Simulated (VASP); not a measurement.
# CsRb3 (Fm-3m) in VASP: single point with LDA

Aim: the single point of CsRb3 with LDA.

All numbers are computed with VASP 6.6.1; they aren't measurements. Logs are shortened: lines on timing, memory, paths and dates and some standing lists are left out, and cuts for length are marked.

### 1 The cell of the first run

It takes space group Fm-3m (No. 225, cubic). Conventional cell: a = 11.697 Å, b = 11.697 Å, c = 11.697 Å, α = 90.00°, β = 90.00°, γ = 90.00°.

### 2 Single point, LDA

The input, INCAR:

```
SYSTEM = CsRb3
  PREC = Accurate
  ENCUT = 500
  EDIFF = 1E-6
  ISMEAR = -1
  SIGMA = 0.05
  LREAL = .False.
  LASPH = .True.
  NELM = 120
  ALGO = Normal
  ISIF = 2
  LWAVE = .False.
  LCHARG = .False.
  NBANDS = 26
  GGA_COMPAT = .False.
```

The input, KPOINTS:

```
Automatic mesh
0
Gamma
  6 6 6
  0 0 0
```

The input, POSCAR:

```
CsRb3
1.0
    0.0000000000      5.8484160000      5.8484160000
    5.8484160000      0.0000000000      5.8484160000
    5.8484160000      5.8484160000      0.0000000000
Cs Rb
1 3
Direct
    0.0000000000      0.0000000000      0.0000000000
    0.2500000000      0.2500000000      0.2500000000
    0.7500000000      0.7500000000      0.7500000000
    0.5000000000      0.5000000000      0.5000000000
```

Potentials or basis: VASP PAW LDA potentials, release 64 (Cs_sv, Rb_sv).

Launch:

```sh
$ cat potpaw_LDA.64/Cs_sv/POTCAR potpaw_LDA.64/Rb_sv/POTCAR > POTCAR
$ mpirun -np 1 vasp_std > vasp.out
```

OUTCAR:

```text
SYSTEM = CsRb3
   PREC = Accurate
   ENCUT = 500
   EDIFF = 1E-6
   ISMEAR = -1
   LREAL = .False.
   LASPH = .True.
   NELM = 120
   ISIF = 2

 ion  position               nearest neighbor table
   1  0.000  0.000  0.000-
   2  0.250  0.250  0.250-   4 5.06   4 5.06   4 5.06   4 5.06
   3  0.750  0.750  0.750-   4 5.06   4 5.06   4 5.06   4 5.06
   4  0.500  0.500  0.500-   2 5.06   2 5.06   2 5.06   2 5.06   3 5.06   3 5.06   3 5.06   3 5.06

  LATTYP: Found a face centered cubic cell.
 ALAT       =    11.6968320000

  Lattice vectors:

 A1 = (   0.0000000000,   5.8484160000,   5.8484160000)
 A2 = (   5.8484160000,   0.0000000000,   5.8484160000)
 A3 = (   5.8484160000,   5.8484160000,   0.0000000000)

Analysis of symmetry for initial positions (statically):
=====================================================================
 Subroutine PRICEL returns:
 Original cell was already a primitive cell.

 Routine SETGRP: Setting up the symmetry group for a
 face centered cubic supercell.

 Subroutine GETGRP returns: Found 48 space group operations
 (whereof 48 operations were pure point group operations)
 out of a pool of 48 trial point group operations.

The static configuration has the point symmetry O_h .

Analysis of symmetry for dynamics (positions and initial velocities):
=====================================================================
 Subroutine PRICEL returns:
 Original cell was already a primitive cell.

 Routine SETGRP: Setting up the symmetry group for a
 face centered cubic supercell.

 Subroutine GETGRP returns: Found 48 space group operations
 (whereof 48 operations were pure point group operations)
 out of a pool of 48 trial point group operations.

The dynamic configuration has the point symmetry O_h .

 Subroutine INISYM returns: Found 48 space group operations
 (whereof 48 operations are pure point group operations),
 and found     1 'primitive' translations

----------------------------------------------------------------------------------------

                                     Primitive cell

  volume of cell :     400.0781

  direct lattice vectors                    reciprocal lattice vectors
     0.000000000  5.848416000  5.848416000    -0.085493234  0.085493234  0.085493234
     5.848416000  0.000000000  5.848416000     0.085493234 -0.085493234  0.085493234
     5.848416000  5.848416000  0.000000000     0.085493234  0.085493234 -0.085493234

  length of vectors
     8.270909226  8.270909226  8.270909226     0.148078626  0.148078626  0.148078626

  position of ions in fractional coordinates (direct lattice)
     0.000000000  0.000000000  0.000000000
     0.250000000  0.250000000  0.250000000
     0.750000000  0.750000000  0.750000000
     0.500000000  0.500000000  0.500000000

  ion indices of the primitive-cell ions
   primitive index   ion index
                 1           1
                 2           2
                 3           3
                 4           4

----------------------------------------------------------------------------------------

 KPOINTS: Automatic mesh

Automatic generation of k-mesh.
 Grid dimensions read from file:
 generate k-points for:    6    6    6

 Generating k-lattice:

  Cartesian coordinates                     Fractional coordinates (reciprocal lattice)
    -0.014248872  0.014248872  0.014248872     0.166666667  0.000000000  0.000000000
     0.014248872 -0.014248872  0.014248872     0.000000000  0.166666667  0.000000000
     0.014248872  0.014248872 -0.014248872     0.000000000  0.000000000  0.166666667

  Length of vectors
     0.024679771  0.024679771  0.024679771

  Shift w.r.t. Gamma in fractional coordinates (k-lattice)
     0.000000000  0.000000000  0.000000000

 Subroutine IBZKPT returns following result:
 ===========================================

 Found     16 irreducible k-points:

 Following reciprocal coordinates:
            Coordinates               Weight
  0.000000  0.000000  0.000000      1.000000
  0.166667  0.000000  0.000000      8.000000
  0.333333  0.000000  0.000000      8.000000
  0.500000  0.000000  0.000000      4.000000
  0.166667  0.166667  0.000000      6.000000
  0.333333  0.166667  0.000000     24.000000
[... 8 lines left out ...]
 -0.333333  0.333333  0.166667     24.000000
 -0.333333  0.500000  0.166667     12.000000
   k-points           NKPTS =     16   k-points in BZ     NKDIM =     16   number of bands    NBANDS=     26
   number of dos      NEDOS =    301   number of ions     NIONS =      4
   total plane-waves  NPLWV = 216000
   dimension x,y,z NGX =    60 NGY =   60 NGZ =   60
   dimension x,y,z NGXF=   120 NGYF=  120 NGZF=  120
   ions per type =               1   3
   NGX,Y,Z   is equivalent  to a cutoff of  12.06, 12.06, 12.06 a.u.
   NGXF,Y,Z  is equivalent  to a cutoff of  24.12, 24.12, 24.12 a.u.
 SYSTEM =  CsRb3
   PREC   = accura    normal or accurate (medium, high low for compatibility)
   ISTART =      0    job   : 0-new  1-cont  2-samecut
   ICHARG =      2    charge: 1-file 2-atom 10-const
   ISPIN  =      1    spin polarized calculation?
   LNONCOLLINEAR =      F non collinear calculations
   LSORBIT =      F    spin-orbit coupling
   LASPH  =      T    aspherical Exc in radial PAW
   ENCUT  =  500.0 eV  36.75 Ry    6.06 a.u.  15.08 15.08 15.08*2*pi/ulx,y,z
   NELM   =    120;   NELMIN=  2; NELMDL= -5     # of ELM steps
   EDIFF  = 0.1E-05   stopping-criterion for ELM
   LREAL  =      F    real-space projection
   EDIFFG = 0.1E-04   stopping-criterion for IOM
   NSW    =      0    number of steps for IOM
   IBRION =     -1    ionic relax: 0-MD 1-quasi-New 2-CG
   NFREE  =      0    steps in history (QN), initial steepest desc. (CG)
   ISIF   =      2    stress and relaxation
   ISYM   =      2    0-nonsym 1-usesym 2-fastsym
   POTIM  = 0.5000    time-step for ionic-motion
   TEBEG  =    0.0;   TEEND  =   0.0 temperature during run
   PSTRESS=    0.0 pullay stress
   NELECT =      36.0000    total number of electrons
   NUPDOWN=      -1.0000    fix difference up-down
   EMIN   =  10.00;   EMAX   =-10.00  energy-range for DOS
   EFERMI =   0.00;   METHOD = LEGACY
   ISMEAR =    -1;   SIGMA  =   0.05  broadening in eV -4-tet -1-fermi 0-gaus
   EFERMI_NEDOS =   21; number of points for ismear=-14 and -15
   IALGO  =     38    algorithm
   IMIX   =      4    mixing-type and parameters
     AMIX     =   0.40;   BMIX     =  1.00
     AMIX_MAG =   1.60;   BMIX_MAG =  1.00
  volume/ion in A,a.u.               =     100.02       674.97
  Fermi-wavevector in a.u.,A,eV,Ry     =   0.733602  1.386308  7.322281  0.538172
  Thomas-Fermi vector in A             =   1.826351
   LORBIT       =      0    0 simple, 1 ext, 2 COOP (PROOUT), +10 PAW based schemes
   GGA     = CA    functional components
   LHFCALC =     F    Hartree Fock is set to
   AEXX    =    0.0000 exact exchange contribution
   IVDW    =     0    specifies the selected vdW correction
   LEPSILON=     F    determine dielectric tensor
   LRPA    =     F    only Hartree local field effects (RPA)
 non-spin polarized calculation
  energy-cutoff  :      500.00
  volume of cell :      400.08
 maximum number of plane-waves:     10200
   NGX = 31   NGY = 31   NGZ = 31

 number of electron      35.9999999 magnetization

 Free energy of the ion-electron system (eV)
  ---------------------------------------------------
  ext. energy  EPLUGINS =         0.00000000
  ---------------------------------------------------
  free energy    TOTEN  =        -4.07111362 eV

  energy without entropy =       -4.03367047  energy(sigma->0) =       -4.05239204

 E-fermi :  -0.1364     XC(G=0):  -5.5609

 val. band max:       -0.1620498745   @ k =   0.5000   0.3333   0.1667
 cond. band min:      -0.0809912176   @ k =   0.5000   0.3333   0.1667
 fundamental gap:      0.0810586569
 Fermi energy:        -0.1364439021

 k-point     1 :       0.0000    0.0000    0.0000
  band No.  band energies     occupation
      1     -28.9572      2.00000
      2     -28.9567      2.00000
      3     -28.9402      2.00000
      4     -23.9504      2.00000
      5     -13.1092      2.00000
      6     -13.1092      2.00000
[... 18 lines left out ...]
     25       1.2532      0.00000
     26       1.9579      0.00000

 k-point     2 :       0.1667    0.0000    0.0000
  band No.  band energies     occupation
      1     -28.9572      2.00000
      2     -28.9567      2.00000
      3     -28.9402      2.00000
      4     -23.9504      2.00000
      5     -13.1124      2.00000
      6     -13.1115      2.00000
[... 18 lines left out ...]
     25       1.3543      0.00000
     26       2.3627      0.00000

 k-point     3 :       0.3333    0.0000    0.0000
  band No.  band energies     occupation
      1     -28.9570      2.00000
      2     -28.9568      2.00000
      3     -28.9403      2.00000
      4     -23.9504      2.00000
      5     -13.1142      2.00000
      6     -13.1142      2.00000
[... 18 lines left out ...]
     25       1.5689      0.00000
     26       1.6412      0.00000

 k-point     4 :       0.5000    0.0000    0.0000
  band No.  band energies     occupation
      1     -28.9569      2.00000
      2     -28.9569      2.00000
      3     -28.9403      2.00000
      4     -23.9504      2.00000
      5     -13.1153      2.00000
      6     -13.1153      2.00000
[... 18 lines left out ...]
     25       1.7625      0.00000
     26       1.7625      0.00000
[... 264 lines left out ...]
      1     -28.9569      2.00000
      2     -28.9568      2.00000
      3     -28.9403      2.00000
      4     -23.9504      2.00000
      5     -13.1198      2.00000
      6     -13.1163      2.00000
[... 18 lines left out ...]
     25       1.8169      0.00000
     26       2.1204      0.00000

 k-point    15 :      -0.3333    0.3333    0.1667
  band No.  band energies     occupation
      1     -28.9569      2.00000
      2     -28.9569      2.00000
      3     -28.9404      2.00000
      4     -23.9504      2.00000
      5     -13.1209      2.00000
      6     -13.1136      2.00000
[... 18 lines left out ...]
     25       1.9325      0.00000
     26       2.1568      0.00000

 k-point    16 :      -0.3333    0.5000    0.1667
  band No.  band energies     occupation
      1     -28.9569      2.00000
      2     -28.9568      2.00000
      3     -28.9404      2.00000
      4     -23.9504      2.00000
      5     -13.1226      2.00000
      6     -13.1177      2.00000
[... 18 lines left out ...]
     25       1.9817      0.00000
     26       2.2332      0.00000

------------------------ aborting loop because EDIFF is reached ----------------------------------------

  FORCE on cell =-STRESS in cart. coord.  units (eV):
  Direction    XX          YY          ZZ          XY          YZ          ZX
  --------------------------------------------------------------------------------------
  -------------------------------------------------------------------------------------
  Total       -1.1557919     -1.1557919     -1.1557919      0.0000000     -0.0000000     -0.0000000
  in kB       -4.6285552     -4.6285552     -4.6285552      0.0000000     -0.0000000     -0.0000000
  external PRESSURE =      -4.6285552 kB  Pullay stress =       0.0000000 kB

 VOLUME and BASIS-vectors are now :
 -----------------------------------------------------------------------------
  energy-cutoff  :      500.00
  volume of cell :      400.08
      direct lattice vectors                 reciprocal lattice vectors
     0.000000000  5.848416000  5.848416000    -0.085493234  0.085493234  0.085493234
     5.848416000  0.000000000  5.848416000     0.085493234 -0.085493234  0.085493234
     5.848416000  5.848416000  0.000000000     0.085493234  0.085493234 -0.085493234

 POSITION                                       TOTAL-FORCE (eV/Angst)
 -----------------------------------------------------------------------------------
      0.00000      0.00000      0.00000         0.000000     -0.000000      0.000000
      2.92421      2.92421      2.92421        -0.000000      0.000000      0.000000
      8.77262      8.77262      8.77262        -0.000000     -0.000000     -0.000000
      5.84842      5.84842      5.84842         0.000000     -0.000000      0.000000
 -----------------------------------------------------------------------------------
    total drift:                                0.000000     -0.000000     -0.000000

  FREE ENERGIE OF THE ION-ELECTRON SYSTEM (eV)
  ---------------------------------------------------
  free  energy   TOTEN  =        -4.0711136180 eV

  energy  without entropy=       -4.0336704694  energy(sigma->0) =       -4.05239204
```

Run time: 2.8 min. Hardware: 1 thread of Intel Xeon 8481C, shared host; peak memory 0.44 GiB.

What came out:

* Free energy: -4.0711 eV
* Pressure: -0.5 GPa
* Band gap on the k mesh: zero (bands 18 and 19 overlap by 1.35 eV)

Caveat: spin-orbit coupling is left out, which moves the levels of the heavy elements.

The gap in the log of VASP goes by the Fermi energy; the results here count the filled bands.